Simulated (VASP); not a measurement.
# SnAu (P6_3/mmc) in VASP: single point with r2SCAN

Aim: the single point of SnAu with r2SCAN.

Program: VASP 6.6.1. These are calculated values, not measurements. Logs are shortened: lines on timing, memory, paths and dates and some standing lists are left out, and cuts for length are marked.

**1. The cell of the first run**

Symmetry: P6_3/mmc, No. 194, hexagonal system. Conventional cell: a = 4.354 Å, b = 4.354 Å, c = 5.610 Å, α = 90.00°, β = 90.00°, γ = 120.00°. Sn (site symmetry -6m2) has 6 Au at 2.88 Å and 6 Sn at 3.77 Å within 3.8 Å. Au (site symmetry -3m) has 2 Au at 2.80 Å and 6 Sn at 2.88 Å within 3.7 Å.

**2. Single point, r2SCAN**

POSCAR reads:

```
SnAu
1.0
    4.3541848699      0.0000000000      0.0000000000
   -2.1770924349      3.7708347101      0.0000000000
    0.0000000000      0.0000000000      5.6098876544
Sn Au
2 2
Direct
    0.6666666667      0.3333333333      0.7500000000
    0.3333333333      0.6666666667      0.2500000000
    0.0000000000      0.0000000000      0.5000000000
    0.0000000000      0.0000000000      0.0000000000
```

INCAR.step1 reads:

```
SYSTEM = SnAu
PREC = Accurate
ENCUT = 550
ISMEAR = 0
SIGMA = 0.1
LREAL = .FALSE.
LASPH = .TRUE.
NELM = 120
NBANDS = 33
GGA = PE
ALGO = Normal
EDIFF = 1E-5
LWAVE = .TRUE.
LCHARG = .FALSE.
GGA_COMPAT = .FALSE.
```

INCAR.step2 reads:

```
SYSTEM = SnAu
PREC = Accurate
ENCUT = 550
EDIFF = 1E-6
ISMEAR = 0
SIGMA = 0.1
LREAL = .FALSE.
LASPH = .TRUE.
NELM = 120
ALGO = Normal
ISIF = 2
LWAVE = .FALSE.
LCHARG = .TRUE.
METAGGA = R2SCAN
LMIXTAU = .TRUE.
LELF = .TRUE.
LVHAR = .TRUE.
NBANDS = 33
ISTART = 1
GGA_COMPAT = .FALSE.
```

KPOINTS reads:

```
Automatic mesh
0
G
  12 12 10
  0 0 0
```

Potentials or basis: VASP PAW PBE potentials, release 64 (Sn_d, Au).

Launch:

```sh
$ cat potpaw_PBE.64/Sn_d/POTCAR potpaw_PBE.64/Au/POTCAR > POTCAR
$ cp INCAR.step1 INCAR
$ mpirun -np 1 vasp_std > vasp.out
$ cp INCAR.step2 INCAR
$ mpirun -np 1 vasp_std > vasp.out
```

OUTCAR:

```text
SYSTEM = SnAu
   PREC = Accurate
   ENCUT = 550
   EDIFF = 1E-6
   ISMEAR = 0
   LREAL = .FALSE.
   LASPH = .TRUE.
   NELM = 120
   ISIF = 2
   METAGGA = R2SCAN
   ISTART = 1

 ion  position               nearest neighbor table
   1  0.667  0.333  0.750-   3 2.88   4 2.88   3 2.88   4 2.88   3 2.88   4 2.88
   2  0.333  0.667  0.250-   3 2.88   4 2.88   3 2.88   4 2.88   3 2.88   4 2.88
   3  0.000  0.000  0.500-   4 2.80   4 2.80   1 2.88   2 2.88   2 2.88   1 2.88   1 2.88   2 2.88

   4  0.000  0.000  0.000-   3 2.80   3 2.80   1 2.88   2 2.88   2 2.88   1 2.88   1 2.88   2 2.88

  LATTYP: Found a hexagonal cell.
 ALAT       =     4.3541848699
 C/A-ratio  =     1.2883898645

  Lattice vectors:

 A1 = (   4.3541848699,   0.0000000000,   0.0000000000)
 A2 = (  -2.1770924349,   3.7708347101,   0.0000000000)
 A3 = (   0.0000000000,   0.0000000000,   5.6098876544)

Analysis of symmetry for initial positions (statically):
=====================================================================
 Subroutine PRICEL returns:
 Original cell was already a primitive cell.

 Routine SETGRP: Setting up the symmetry group for a
 hexagonal supercell.

 Subroutine GETGRP returns: Found 24 space group operations
 (whereof 12 operations were pure point group operations)
 out of a pool of 24 trial point group operations.

The static configuration has the point symmetry D_3d.
 The point group associated with its full space group is D_6h.

Analysis of symmetry for dynamics (positions and initial velocities):
=====================================================================
 Subroutine PRICEL returns:
 Original cell was already a primitive cell.

 Routine SETGRP: Setting up the symmetry group for a
 hexagonal supercell.

 Subroutine GETGRP returns: Found 24 space group operations
 (whereof 12 operations were pure point group operations)
 out of a pool of 24 trial point group operations.

The dynamic configuration has the point symmetry D_3d.
 The point group associated with its full space group is D_6h.

 Subroutine INISYM returns: Found 24 space group operations
 (whereof 12 operations are pure point group operations),
 and found     1 'primitive' translations

----------------------------------------------------------------------------------------

                                     Primitive cell

  volume of cell :      92.1082

  direct lattice vectors                    reciprocal lattice vectors
     4.354184870  0.000000000  0.000000000     0.229664112  0.132596637  0.000000000
    -2.177092435  3.770834710  0.000000000     0.000000000  0.265193273  0.000000000
     0.000000000  0.000000000  5.609887654     0.000000000  0.000000000  0.178256689

  length of vectors
     4.354184870  4.354184870  5.609887654     0.265193273  0.265193273  0.178256689

  position of ions in fractional coordinates (direct lattice)
     0.666666667  0.333333333  0.750000000
     0.333333333  0.666666667  0.250000000
     0.000000000  0.000000000  0.500000000
     0.000000000  0.000000000  0.000000000

  ion indices of the primitive-cell ions
   primitive index   ion index
                 1           1
                 2           2
                 3           3
                 4           4

----------------------------------------------------------------------------------------

 KPOINTS: Automatic mesh

Automatic generation of k-mesh.
 Grid dimensions read from file:
 generate k-points for:   12   12   10

 Generating k-lattice:

  Cartesian coordinates                     Fractional coordinates (reciprocal lattice)
     0.019138676  0.011049720  0.000000000     0.083333333 -0.000000000  0.000000000
     0.000000000  0.022099439  0.000000000     0.000000000  0.083333333  0.000000000
     0.000000000  0.000000000  0.017825669     0.000000000  0.000000000  0.100000000

  Length of vectors
     0.022099439  0.022099439  0.017825669

  Shift w.r.t. Gamma in fractional coordinates (k-lattice)
     0.000000000  0.000000000  0.000000000

 Subroutine IBZKPT returns following result:
 ===========================================

 Found    114 irreducible k-points:

 Following reciprocal coordinates:
            Coordinates               Weight
  0.000000  0.000000  0.000000      1.000000
  0.083333 -0.000000  0.000000      6.000000
  0.166667 -0.000000  0.000000      6.000000
  0.250000 -0.000000  0.000000      6.000000
  0.333333  0.000000  0.000000      6.000000
  0.416667 -0.000000  0.000000      6.000000
[... 16 lines left out ...]
  0.250000 -0.000000  0.100000     12.000000
  0.333333  0.000000  0.100000     12.000000
 [... further k-points ...]
   k-points           NKPTS =    114   k-points in BZ     NKDIM =    114   number of bands    NBANDS=     33
   number of dos      NEDOS =    301   number of ions     NIONS =      4
   total plane-waves  NPLWV =  62208
   dimension x,y,z NGX =    36 NGY =   36 NGZ =   48
   dimension x,y,z NGXF=    72 NGYF=   72 NGZF=   96
   ions per type =               2   2
   NGX,Y,Z   is equivalent  to a cutoff of  13.75, 13.75, 14.22 a.u.
   NGXF,Y,Z  is equivalent  to a cutoff of  27.49, 27.49, 28.45 a.u.
 SYSTEM =  SnAu
   PREC   = accura    normal or accurate (medium, high low for compatibility)
   ISTART =      1    job   : 0-new  1-cont  2-samecut
   ICHARG =      0    charge: 1-file 2-atom 10-const
   ISPIN  =      1    spin polarized calculation?
   LNONCOLLINEAR =      F non collinear calculations
   LSORBIT =      F    spin-orbit coupling
   LASPH  =      T    aspherical Exc in radial PAW
   ENCUT  =  550.0 eV  40.42 Ry    6.36 a.u.   8.33  8.33 10.73*2*pi/ulx,y,z
   NELM   =    120;   NELMIN=  2; NELMDL=  0     # of ELM steps
   EDIFF  = 0.1E-05   stopping-criterion for ELM
   LREAL  =      F    real-space projection
   EDIFFG = 0.1E-04   stopping-criterion for IOM
   NSW    =      0    number of steps for IOM
   IBRION =     -1    ionic relax: 0-MD 1-quasi-New 2-CG
   NFREE  =      0    steps in history (QN), initial steepest desc. (CG)
   ISIF   =      2    stress and relaxation
   ISYM   =      2    0-nonsym 1-usesym 2-fastsym
   POTIM  = 0.5000    time-step for ionic-motion
   TEBEG  =    0.0;   TEEND  =   0.0 temperature during run
   PSTRESS=    0.0 pullay stress
   NELECT =      50.0000    total number of electrons
   NUPDOWN=      -1.0000    fix difference up-down
   EMIN   =  10.00;   EMAX   =-10.00  energy-range for DOS
   EFERMI =   0.00;   METHOD = LEGACY
   ISMEAR =     0;   SIGMA  =   0.10  broadening in eV -4-tet -1-fermi 0-gaus
   EFERMI_NEDOS =   21; number of points for ismear=-14 and -15
   IALGO  =     38    algorithm
   IMIX   =      4    mixing-type and parameters
     AMIX     =   0.40;   BMIX     =  1.00
     AMIX_MAG =   1.60;   BMIX_MAG =  1.00
  volume/ion in A,a.u.               =      23.03       155.39
  Fermi-wavevector in a.u.,A,eV,Ry     =   1.335463  2.523660 24.265480  1.783462
  Thomas-Fermi vector in A             =   2.464166
   LORBIT       =      0    0 simple, 1 ext, 2 COOP (PROOUT), +10 PAW based schemes
   METAGGA = R2SCAN    functional components
   LHFCALC =     F    Hartree Fock is set to
   AEXX    =    0.0000 exact exchange contribution
   IVDW    =     0    specifies the selected vdW correction
   LEPSILON=     F    determine dielectric tensor
   LRPA    =     F    only Hartree local field effects (RPA)
 non-spin polarized calculation
 Gauss-broadening in eV      SIGMA  =   0.10
  energy-cutoff  :      550.00
  volume of cell :       92.11
 maximum number of plane-waves:      2719
 NGX is ok and might be reduce to    36
   NGX = 17   NGY = 17   NGZ = 21

 number of electron      49.9999986 magnetization

 Free energy of the ion-electron system (eV)
  ---------------------------------------------------
  ext. energy  EPLUGINS =         0.00000000
  ---------------------------------------------------
  free energy    TOTEN  =      -151.22064482 eV

  energy without entropy =     -151.21359834  energy(sigma->0) =     -151.21712158

 E-fermi :   8.1728     XC(G=0): -11.8265

 val. band max:        8.1506339198   @ k =   0.2500   0.2500   0.2000
 cond. band min:       8.1744608344   @ k =   0.0833  -0.0000   0.0000
 fundamental gap:      0.0238269145
 Fermi energy:         8.1727731568

 k-point     1 :       0.0000    0.0000    0.0000
  band No.  band energies     occupation
      1     -14.1718      2.00000
      2     -14.1718      2.00000
      3     -14.1502      2.00000
      4     -14.1502      2.00000
      5     -14.1442      2.00000
      6     -14.1442      2.00000
[... 25 lines left out ...]
     32      14.3983      0.00000
     33      15.7553      0.00000

 k-point     2 :       0.0833   -0.0000    0.0000
  band No.  band energies     occupation
      1     -14.1717      2.00000
      2     -14.1704      2.00000
      3     -14.1504      2.00000
      4     -14.1492      2.00000
      5     -14.1456      2.00000
      6     -14.1434      2.00000
[... 25 lines left out ...]
     32      14.6160      0.00000
     33      14.6768      0.00000

 k-point     3 :       0.1667   -0.0000    0.0000
  band No.  band energies     occupation
      1     -14.1715      2.00000
      2     -14.1671      2.00000
      3     -14.1522      2.00000
      4     -14.1474      2.00000
      5     -14.1464      2.00000
      6     -14.1413      2.00000
[... 25 lines left out ...]
     32      14.9693      0.00000
     33      15.1774      0.00000

 k-point     4 :       0.2500   -0.0000    0.0000
  band No.  band energies     occupation
      1     -14.1712      2.00000
      2     -14.1643      2.00000
      3     -14.1573      2.00000
      4     -14.1457      2.00000
      5     -14.1425      2.00000
      6     -14.1383      2.00000
[... 673 lines left out ...]
     32      14.8488      0.00000
     33      15.2794      0.00000

 k-point    23 :       0.2500   -0.0000    0.1000
  band No.  band energies     occupation
      1     -14.1704      2.00000
      2     -14.1653      2.00000
      3     -14.1554      2.00000
      4     -14.1466      2.00000
      5     -14.1431      2.00000
      6     -14.1377      2.00000
[... 25 lines left out ...]
     32      14.6666      0.00000
     33      15.5598      0.00000

 k-point    24 :       0.3333    0.0000    0.1000
  band No.  band energies     occupation
      1     -14.1700      2.00000
      2     -14.1665      2.00000
      3     -14.1597      2.00000
      4     -14.1438      2.00000
      5     -14.1392      2.00000
      6     -14.1348      2.00000
[... 25 lines left out ...]
     32      14.5056      0.00000
     33      16.3495      0.00000

 [... further k-points ...]

------------------------ aborting loop because EDIFF is reached ----------------------------------------

  FORCE on cell =-STRESS in cart. coord.  units (eV):
  Direction    XX          YY          ZZ          XY          YZ          ZX
  --------------------------------------------------------------------------------------
  -------------------------------------------------------------------------------------
  Total        0.0190873      0.0190873      0.0535215      0.0000000     -0.0000000      0.0000000
  in kB        0.3320137      0.3320137      0.9309798      0.0000000     -0.0000000      0.0000000
  external PRESSURE =       0.5316691 kB  Pullay stress =       0.0000000 kB

 VOLUME and BASIS-vectors are now :
 -----------------------------------------------------------------------------
  energy-cutoff  :      550.00
  volume of cell :       92.11
      direct lattice vectors                 reciprocal lattice vectors
     4.354184870  0.000000000  0.000000000     0.229664112  0.132596637  0.000000000
    -2.177092435  3.770834710  0.000000000     0.000000000  0.265193273  0.000000000
     0.000000000  0.000000000  5.609887654     0.000000000  0.000000000  0.178256689

 POSITION                                       TOTAL-FORCE (eV/Angst)
 -----------------------------------------------------------------------------------
      2.17709      1.25694      4.20742        -0.000000      0.000000      0.000000
     -0.00000      2.51389      1.40247         0.000000     -0.000000      0.000000
      0.00000      0.00000      2.80494         0.000000     -0.000000      0.000000
      0.00000      0.00000      0.00000         0.000000     -0.000000      0.000000
 -----------------------------------------------------------------------------------
    total drift:                               -0.000000      0.000000     -0.000000

  FREE ENERGIE OF THE ION-ELECTRON SYSTEM (eV)
  ---------------------------------------------------
  free  energy   TOTEN  =      -151.2206448246 eV

  energy  without entropy=     -151.2135983408  energy(sigma->0) =     -151.21712158
```

It took 22 min on 1 thread of Intel Xeon Platinum 8488C (Sapphire Rapids), shared host; peak memory 0.48 GiB.

What came out:

- Free energy: -151.2206 eV
- Pressure: 0.1 GPa
- Band gap on the k mesh: zero (bands 25 and 26 overlap by 4.95 eV)

Caveat: the PAW data sets were made with another functional, which shifts forces and pressure a little; spin-orbit coupling is left out, which moves the levels of the heavy elements.
